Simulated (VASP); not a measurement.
A run of VASP 6.6.1 is set up as follows.

Contents of POSCAR:

```
ZrTi
1.0
    3.1119350000      0.0000000000      0.0000000000
    0.0000000000      3.1119350000      0.0000000000
    0.0000000000      0.0000000000      4.1977650000
Zr Ti
1 1
Direct
    0.5000000000      0.5000000000      0.5000000000
    0.0000000000      0.0000000000      0.0000000000
```

File INCAR.step1:

```
  ALGO = Normal
  EDIFF = 1E-8
  EDIFFG = -0.002
  ENCUT = 600
  IBRION = 2
  ISIF = 3
  ISMEAR = 1
  LASPH = True
  LCHARG = False
  LMIXTAU = True
  LREAL = False
  LWAVE = False
  METAGGA = R2SCAN
  NELM = 100
  NSW = 40
  PREC = Accurate
  SIGMA = 0.1
```

File INCAR.step2:

```
  ALGO = Normal
  EDIFF = 1E-8
  ENCUT = 600
  IBRION = 6
  ISIF = 3
  ISMEAR = 1
  LASPH = True
  LCHARG = False
  LMIXTAU = True
  LREAL = False
  LWAVE = False
  METAGGA = R2SCAN
  NELM = 100
  NFREE = 2
  NSW = 1
  POTIM = 0.015
  PREC = Accurate
  SIGMA = 0.1
```

The input KPOINTS:

```
k-points
0
Gamma
  7 7 5
```

Potentials or basis: VASP PAW PBE potentials, release 64 (Zr_sv, Ti_sv).

Command:

```sh
$ cat potpaw_PBE.64/Zr_sv/POTCAR potpaw_PBE.64/Ti_sv/POTCAR > POTCAR
$ cp INCAR.step1 INCAR
$ mpirun -np 1 vasp_std > vasp.out
$ cp CONTCAR POSCAR
$ cp INCAR.step2 INCAR
$ mpirun -np 1 vasp_std > vasp.out
```

(1) What does it give for the Voigt bulk modulus?

(2) Predict the highest phonon frequency at Γ, LO-TO splitting left out.

(3) What does it give for the relaxed cell?

(4) What does it give for the space group after relaxing (to 0.05 Å)?

Results:

(1) 100 GPa.

(2) 216 cm⁻¹.

(3) a = 3.142 Å, b = 3.142 Å, c = 4.127 Å, α = 90.00°, β = 90.00°, γ = 90.00°.

(4) P4/mmm (No. 123).

Caveat: the PAW data sets were made with another functional, which shifts forces and pressure a little.

The r2SCAN elastic-constant run behind this (2 atoms in its input) needed 29 min of wall time on one MPI rank of Intel Xeon 6975P-C (Granite Rapids). The host was shared with other jobs, which can slow a run.
